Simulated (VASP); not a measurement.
# HfTaCN (R3m) in VASP: single point with PBEsol

Aim: the single point of HfTaCN with PBEsol.

Everything below comes from runs of VASP 6.6.1. Logs are shortened: lines on timing, memory, paths and dates and some standing lists are left out, and cuts for length are marked.

**1. The cell of the first run**

The structure is trigonal, space group R3m (No. 160). The conventional cell has a = 3.194 Å, b = 3.194 Å, c = 15.716 Å, α = 90.00°, β = 90.00°, γ = 120.00°. C (site symmetry 3m) has 3 Ta at 2.21 Å and 3 Hf at 2.26 Å within 2.9 Å. Hf (site symmetry 3m) has 3 C at 2.26 Å and 3 N at 2.30 Å and 6 Ta at 3.12 to 3.29 Å and 6 Hf at 3.19 Å within 3.3 Å. Within 3.0 Å of N (site symmetry 3m) lie 3 Ta at 2.28 Å and 3 Hf at 2.30 Å. Ta (site symmetry 3m) has 3 C at 2.21 Å and 3 N at 2.28 Å within 2.9 Å.

**2. Single point, PBEsol, collinear spin**

Contents of INCAR:

```
SYSTEM = HfTaCN
PREC     = Accurate       ! precision mode
ENCUT    = 600            ! plane-wave cutoff, eV
EDIFF    = 1E-6           ! SCF threshold, eV
ISMEAR   = 0              ! smearing method
SIGMA    = 0.05           ! smearing width, eV
LREAL    = .False.        ! projectors in reciprocal space
LASPH    = .True.         ! aspherical terms in the spheres
NELM     = 200            ! most SCF steps
ALGO     = Normal         ! electronic algorithm
ISIF     = 2              ! what is computed and relaxed
LWAVE    = .False.        ! write WAVECAR
LCHARG   = .True.         ! write CHGCAR
ISPIN    = 2              ! spin polarisation
MAGMOM   = 0 0 0 2        ! initial moments
LORBIT   = 11             ! projections on sites
LMAXMIX  = 4              ! l up to which the mixer works
GGA      = PS             ! functional
LELF     = .True.         ! ELF
LVHAR    = .True.       
NBANDS   = 27             ! bands
GGA_COMPAT= .False.
```

Contents of KPOINTS:

```
Automatic mesh
0
Gamma
  12 12 12
  0 0 0
```

Contents of POSCAR:

```
HfTaCN
1.0
    1.5969575712      0.9220038836      5.2386654410
   -1.5969575712      0.9220038836      5.2386654410
    0.0000000000     -1.8440077672      5.2386654410
C Hf N Ta
1 1 1 1
Direct
    0.9975260000      0.9975260000      0.9975260000
    0.7470770000      0.7470770000      0.7470770000
    0.5017360000      0.5017360000      0.5017360000
    0.2536610000      0.2536610000      0.2536610000
```

Potentials or basis: VASP PAW PBE potentials, release 64 (C, Hf_pv, N, Ta_pv).

Run with:

```sh
> cat potpaw_PBE.64/C/POTCAR potpaw_PBE.64/Hf_pv/POTCAR potpaw_PBE.64/N/POTCAR potpaw_PBE.64/Ta_pv/POTCAR > POTCAR
> mpirun -np 1 vasp_std > vasp.out
```

OUTCAR:

```text
SYSTEM = HfTaCN
   PREC = Accurate
   ENCUT = 600
   EDIFF = 1E-6
   ISMEAR = 0
   LREAL = .False.
   LASPH = .True.
   NELM = 200
   ISIF = 2
   ISPIN = 2
   LORBIT = 11
   GGA = PS

 ion  position               nearest neighbor table
   1  0.998  0.998  0.998-   4 2.21   4 2.21   4 2.21   2 2.26   2 2.26   2 2.26
   2  0.747  0.747  0.747-   1 2.26   1 2.26   1 2.26   3 2.30   3 2.30   3 2.30   4 3.12   4 3.12
                             4 3.12   4 3.29   4 3.29   4 3.29
   3  0.502  0.502  0.502-   4 2.28   4 2.28   4 2.28   2 2.30   2 2.30   2 2.30
   4  0.254  0.254  0.254-   1 2.21   1 2.21   1 2.21   3 2.28   3 2.28   3 2.28   2 3.12   2 3.12
                             2 3.12   2 3.29   2 3.29   2 3.29

  LATTYP: Found a trigonal (rhomboedric) cell.
 ALAT       =     5.5537357021
 COS(alpha) =     0.8346339569

  Lattice vectors:

 A1 = (   1.5969575712,   0.9220038836,   5.2386654410)
 A2 = (  -1.5969575712,   0.9220038836,   5.2386654410)
 A3 = (   0.0000000000,  -1.8440077672,   5.2386654410)

Analysis of symmetry for initial positions (statically):
=====================================================================
 Subroutine PRICEL returns:
 Original cell was already a primitive cell.

 Routine SETGRP: Setting up the symmetry group for a
 trigonal (rhombohedral) supercell.

 Subroutine GETGRP returns: Found  6 space group operations
 (whereof  6 operations were pure point group operations)
 out of a pool of 12 trial point group operations.

The static configuration has the point symmetry C_3v.

Analysis of symmetry for dynamics (positions and initial velocities):
=====================================================================
 Subroutine PRICEL returns:
 Original cell was already a primitive cell.

 Routine SETGRP: Setting up the symmetry group for a
 trigonal (rhombohedral) supercell.

 Subroutine GETGRP returns: Found  6 space group operations
 (whereof  6 operations were pure point group operations)
 out of a pool of 12 trial point group operations.

The dynamic configuration has the point symmetry C_3v.

Analysis of structural, dynamic, and magnetic symmetry:
=====================================================================
 Subroutine PRICEL returns:
 Original cell was already a primitive cell.

 Routine SETGRP: Setting up the symmetry group for a
 trigonal (rhombohedral) supercell.

 Subroutine GETGRP returns: Found  6 space group operations
 (whereof  6 operations were pure point group operations)
 out of a pool of 12 trial point group operations.

The overall configuration has the point symmetry C_3v.

 Subroutine INISYM returns: Found  6 space group operations
 (whereof  6 operations are pure point group operations),
 and found     1 'primitive' translations

----------------------------------------------------------------------------------------

                                     Primitive cell

  volume of cell :      46.2805

  direct lattice vectors                    reciprocal lattice vectors
     1.596957571  0.922003884  5.238665441     0.313095356  0.180765688  0.063629437
    -1.596957571  0.922003884  5.238665441    -0.313095356  0.180765688  0.063629437
     0.000000000 -1.844007767  5.238665441     0.000000000 -0.361531377  0.063629437

  length of vectors
     5.553735702  5.553735702  5.553735702     0.367088057  0.367088057  0.367088057

  position of ions in fractional coordinates (direct lattice)
     0.997526000  0.997526000  0.997526000
     0.747077000  0.747077000  0.747077000
     0.501736000  0.501736000  0.501736000
     0.253661000  0.253661000  0.253661000

  ion indices of the primitive-cell ions
   primitive index   ion index
                 1           1
                 2           2
                 3           3
                 4           4

----------------------------------------------------------------------------------------

 KPOINTS: Automatic mesh

Automatic generation of k-mesh.
 Grid dimensions read from file:
 generate k-points for:   12   12   12

 Generating k-lattice:

  Cartesian coordinates                     Fractional coordinates (reciprocal lattice)
     0.026091280  0.015063807  0.005302453     0.083333333  0.000000000 -0.000000000
    -0.026091280  0.015063807  0.005302453     0.000000000  0.083333333 -0.000000000
     0.000000000 -0.030127615  0.005302453    -0.000000000 -0.000000000  0.083333333

  Length of vectors
     0.030590671  0.030590671  0.030590671

  Shift w.r.t. Gamma in fractional coordinates (k-lattice)
     0.000000000  0.000000000  0.000000000

 Subroutine IBZKPT returns following result:
 ===========================================

 Found    189 irreducible k-points:

 Following reciprocal coordinates:
            Coordinates               Weight
  0.000000  0.000000  0.000000      1.000000
  0.083333 -0.000000  0.000000      6.000000
  0.166667  0.000000  0.000000      6.000000
  0.250000 -0.000000  0.000000      6.000000
  0.333333  0.000000  0.000000      6.000000
  0.416667  0.000000  0.000000      6.000000
[... 16 lines left out ...]
  0.500000  0.166667  0.000000     12.000000
 -0.416667  0.166667 -0.000000     12.000000
 [... further k-points ...]
   k-points           NKPTS =    189   k-points in BZ     NKDIM =    189   number of bands    NBANDS=     27
   number of dos      NEDOS =    301   number of ions     NIONS =      4
   total plane-waves  NPLWV = 110592
   dimension x,y,z NGX =    48 NGY =   48 NGZ =   48
   dimension x,y,z NGXF=    96 NGYF=   96 NGZF=   96
   ions per type =               1   1   1   1
   NGX,Y,Z   is equivalent  to a cutoff of  14.37, 14.37, 14.37 a.u.
   NGXF,Y,Z  is equivalent  to a cutoff of  28.74, 28.74, 28.74 a.u.
 SYSTEM =  HfTaCN
   PREC   = accura    normal or accurate (medium, high low for compatibility)
   ISTART =      0    job   : 0-new  1-cont  2-samecut
   ICHARG =      2    charge: 1-file 2-atom 10-const
   ISPIN  =      2    spin polarized calculation?
   LNONCOLLINEAR =      F non collinear calculations
   LSORBIT =      F    spin-orbit coupling
   LASPH  =      T    aspherical Exc in radial PAW
   ENCUT  =  600.0 eV  44.10 Ry    6.64 a.u.  11.09 11.09 11.09*2*pi/ulx,y,z
   NELM   =    200;   NELMIN=  2; NELMDL= -5     # of ELM steps
   EDIFF  = 0.1E-05   stopping-criterion for ELM
   LREAL  =      F    real-space projection
   EDIFFG = 0.1E-04   stopping-criterion for IOM
   NSW    =      0    number of steps for IOM
   IBRION =     -1    ionic relax: 0-MD 1-quasi-New 2-CG
   NFREE  =      0    steps in history (QN), initial steepest desc. (CG)
   ISIF   =      2    stress and relaxation
   ISYM   =      2    0-nonsym 1-usesym 2-fastsym
   POTIM  = 0.5000    time-step for ionic-motion
   TEBEG  =    0.0;   TEEND  =   0.0 temperature during run
   PSTRESS=    0.0 pullay stress
   NELECT =      30.0000    total number of electrons
   NUPDOWN=      -1.0000    fix difference up-down
   EMIN   =  10.00;   EMAX   =-10.00  energy-range for DOS
   EFERMI =   0.00;   METHOD = LEGACY
   ISMEAR =     0;   SIGMA  =   0.05  broadening in eV -4-tet -1-fermi 0-gaus
   EFERMI_NEDOS =   21; number of points for ismear=-14 and -15
   IALGO  =     38    algorithm
   IMIX   =      4    mixing-type and parameters
     AMIX     =   0.40;   BMIX     =  1.00
     AMIX_MAG =   1.60;   BMIX_MAG =  1.00
  volume/ion in A,a.u.               =      11.57        78.08
  Fermi-wavevector in a.u.,A,eV,Ry     =   1.416824  2.677409 27.312202  2.007390
  Thomas-Fermi vector in A             =   2.538118
   LORBIT       =     11    0 simple, 1 ext, 2 COOP (PROOUT), +10 PAW based schemes
   GGA     = PS    functional components
   LHFCALC =     F    Hartree Fock is set to
   AEXX    =    0.0000 exact exchange contribution
   IVDW    =     0    specifies the selected vdW correction
   LEPSILON=     F    determine dielectric tensor
   LRPA    =     F    only Hartree local field effects (RPA)
 spin polarized calculation
 Gauss-broadening in eV      SIGMA  =   0.05
  energy-cutoff  :      600.00
  volume of cell :       46.28
 maximum number of plane-waves:      1568
 NGX is ok and might be reduce to    48
   NGX = 23   NGY = 23   NGZ = 23

 number of electron      30.0000000 magnetization      -0.0005204

 number of electron      30.0000000 magnetization       0.0000009

 Free energy of the ion-electron system (eV)
  ---------------------------------------------------
  ext. energy  EPLUGINS =         0.00000000
  ---------------------------------------------------
  free energy    TOTEN  =       -46.23023935 eV

  energy without entropy =      -46.22826455  energy(sigma->0) =      -46.22925195

 E-fermi :   7.7964     XC(G=0): -12.9695

 val. band max:        7.7902205046   @ k =   0.5000   0.3333   0.0833
 cond. band min:       7.8018717118   @ k =   0.2500   0.2500   0.0833
 fundamental gap:      0.0116512072
 Fermi energy:         7.7964481080

 spin component 1

 k-point     1 :       0.0000    0.0000    0.0000
  band No.  band energies     occupation
      1     -27.7050      1.00000
      2     -27.4370      1.00000
      3     -27.4370      1.00000
      4     -23.3074      1.00000
      5     -22.8680      1.00000
      6     -22.8680      1.00000
[... 19 lines left out ...]
     26      17.2286      0.00000
     27      17.7533      0.00000

 k-point     2 :       0.0833   -0.0000    0.0000
  band No.  band energies     occupation
      1     -27.6975      1.00000
      2     -27.4703      1.00000
      3     -27.4445      1.00000
      4     -23.3008      1.00000
      5     -22.9177      1.00000
      6     -22.8786      1.00000
[... 652 lines left out ...]
 k-point    24 :      -0.4167    0.1667   -0.0000
  band No.  band energies     occupation
      1     -27.8732      1.00000
      2     -27.6246      1.00000
      3     -27.5882      1.00000
      4     -23.5023      1.00000
      5     -23.1936      1.00000
      6     -23.1349      1.00000
[... 19 lines left out ...]
     26      18.0463      0.00000
     27      19.0195      0.00000

 [... further k-points ...]

 spin component 2

 k-point     1 :       0.0000    0.0000    0.0000
  band No.  band energies     occupation
      1     -27.7050      1.00000
      2     -27.4370      1.00000
      3     -27.4370      1.00000
      4     -23.3074      1.00000
      5     -22.8680      1.00000
      6     -22.8680      1.00000
[... 19 lines left out ...]
     26      17.2286      0.00000
     27      17.7533      0.00000

 k-point     2 :       0.0833   -0.0000    0.0000
  band No.  band energies     occupation
      1     -27.6975      1.00000
      2     -27.4703      1.00000
      3     -27.4445      1.00000
      4     -23.3009      1.00000
      5     -22.9177      1.00000
      6     -22.8786      1.00000
[... 652 lines left out ...]
 k-point    24 :      -0.4167    0.1667   -0.0000
  band No.  band energies     occupation
      1     -27.8732      1.00000
      2     -27.6247      1.00000
      3     -27.5882      1.00000
      4     -23.5023      1.00000
      5     -23.1936      1.00000
      6     -23.1349      1.00000
[... 19 lines left out ...]
     26      18.0463      0.00000
     27      19.0195      0.00000

 [... further k-points ...]

------------------------ aborting loop because EDIFF is reached ----------------------------------------

  FORCE on cell =-STRESS in cart. coord.  units (eV):
  Direction    XX          YY          ZZ          XY          YZ          ZX
  --------------------------------------------------------------------------------------
  -------------------------------------------------------------------------------------
  Total       -2.4917409     -2.4917409     -2.5197283      0.0000000      0.0000000      0.0000000
  in kB      -86.2611851    -86.2611851    -87.2300751      0.0000000      0.0000000      0.0000000
  external PRESSURE =     -86.5841484 kB  Pullay stress =       0.0000000 kB

 VOLUME and BASIS-vectors are now :
 -----------------------------------------------------------------------------
  energy-cutoff  :      600.00
  volume of cell :       46.28
      direct lattice vectors                 reciprocal lattice vectors
     1.596957571  0.922003884  5.238665441     0.313095356  0.180765688  0.063629437
    -1.596957571  0.922003884  5.238665441    -0.313095356  0.180765688  0.063629437
     0.000000000 -1.844007767  5.238665441     0.000000000 -0.361531377  0.063629437

 POSITION                                       TOTAL-FORCE (eV/Angst)
 -----------------------------------------------------------------------------------
      0.00000      0.00000     15.67711         0.000000      0.000000      0.025951
      0.00000      0.00000     11.74106         0.000000     -0.000000      0.147262
      0.00000      0.00000      7.88528         0.000000      0.000000     -0.016472
      0.00000      0.00000      3.98654         0.000000     -0.000000     -0.156741
 -----------------------------------------------------------------------------------
    total drift:                                0.000000     -0.000000      0.000102

  FREE ENERGIE OF THE ION-ELECTRON SYSTEM (eV)
  ---------------------------------------------------
  free  energy   TOTEN  =       -46.2302393547 eV

  energy  without entropy=      -46.2282645546  energy(sigma->0) =      -46.22925195

 total charge

# of ion       s       p       d       tot
------------------------------------------
    1        0.860   1.578   0.000   2.438
    2        0.304   6.610   1.759   8.673
    3        1.221   2.453   0.000   3.674
    4        0.294   6.239   2.348   8.881
--------------------------------------------------
tot          2.679  16.880   4.108  23.666

 magnetization (x)

# of ion       s       p       d       tot
------------------------------------------
    1        0.000   0.000   0.000   0.000
    2        0.000   0.000  -0.000   0.000
    3        0.000   0.000   0.000   0.000
    4       -0.000   0.000  -0.000  -0.000
--------------------------------------------------
tot          0.000   0.000  -0.000   0.000
```

It took 21 min on 1 thread of AMD EPYC 9R45 (Zen 5), shared host; peak memory 0.73 GiB.

What came out:

```yaml
Free_energy: -46.2302 eV
Pressure: -8.7 GPa
Largest_force: 0.157 eV/Å
Band_gap_on_the_k_mesh: zero (filled and empty bands overlap)
Net_moment: 0.00 μB per cell
Valence_electrons_inside_the_program's_atomic_spheres: C 2.44; Hf 8.67; N 3.67; Ta 8.88
```

Forces on the atoms (eV/Å):
```
C    0.000  0.000  0.026
Hf   0.000  0.000  0.147
N    0.000  0.000 -0.016
Ta   0.000  0.000 -0.157
```

Levels at points of the mesh, in eV from the Fermi level:
Spin up:
```csv
k point,band 12,band 13,band 14,band 15,band 16,band 17,band 18,band 19
"(0.00, 0.00, 0.00)",-1.79,-1.63,-1.63,-0.74,-0.74,-0.65,1.44,1.44
"(0.50, 0.00, 0.00)",-4.86,-4.46,-3.70,-1.15,0.35,2.93,3.18,4.89
"(0.50, 0.50, 0.00)",-4.46,-3.91,-2.54,-2.44,2.73,3.01,3.50,3.63
"(0.50, 0.50, 0.50)",-4.78,-3.68,-3.68,0.24,0.24,0.42,1.02,1.87
```
Spin down:
```
           k point  band 13  band 14  band 15  band 16  band 17  band 18
(0.00, 0.00, 0.00)    -1.63    -1.63    -0.74    -0.74    -0.65     1.44
(0.50, 0.00, 0.00)    -4.46    -3.70    -1.15     0.35     2.93     3.18
(0.50, 0.50, 0.00)    -3.91    -2.54    -2.44     2.73     3.01     3.50
(0.50, 0.50, 0.50)    -3.68    -3.68     0.24     0.24     0.42     1.02
```

Caveat: the cell stands under tension; the PAW data sets were made with another functional, which shifts forces and pressure a little; spin-orbit coupling is left out, which moves the levels of the heavy elements.
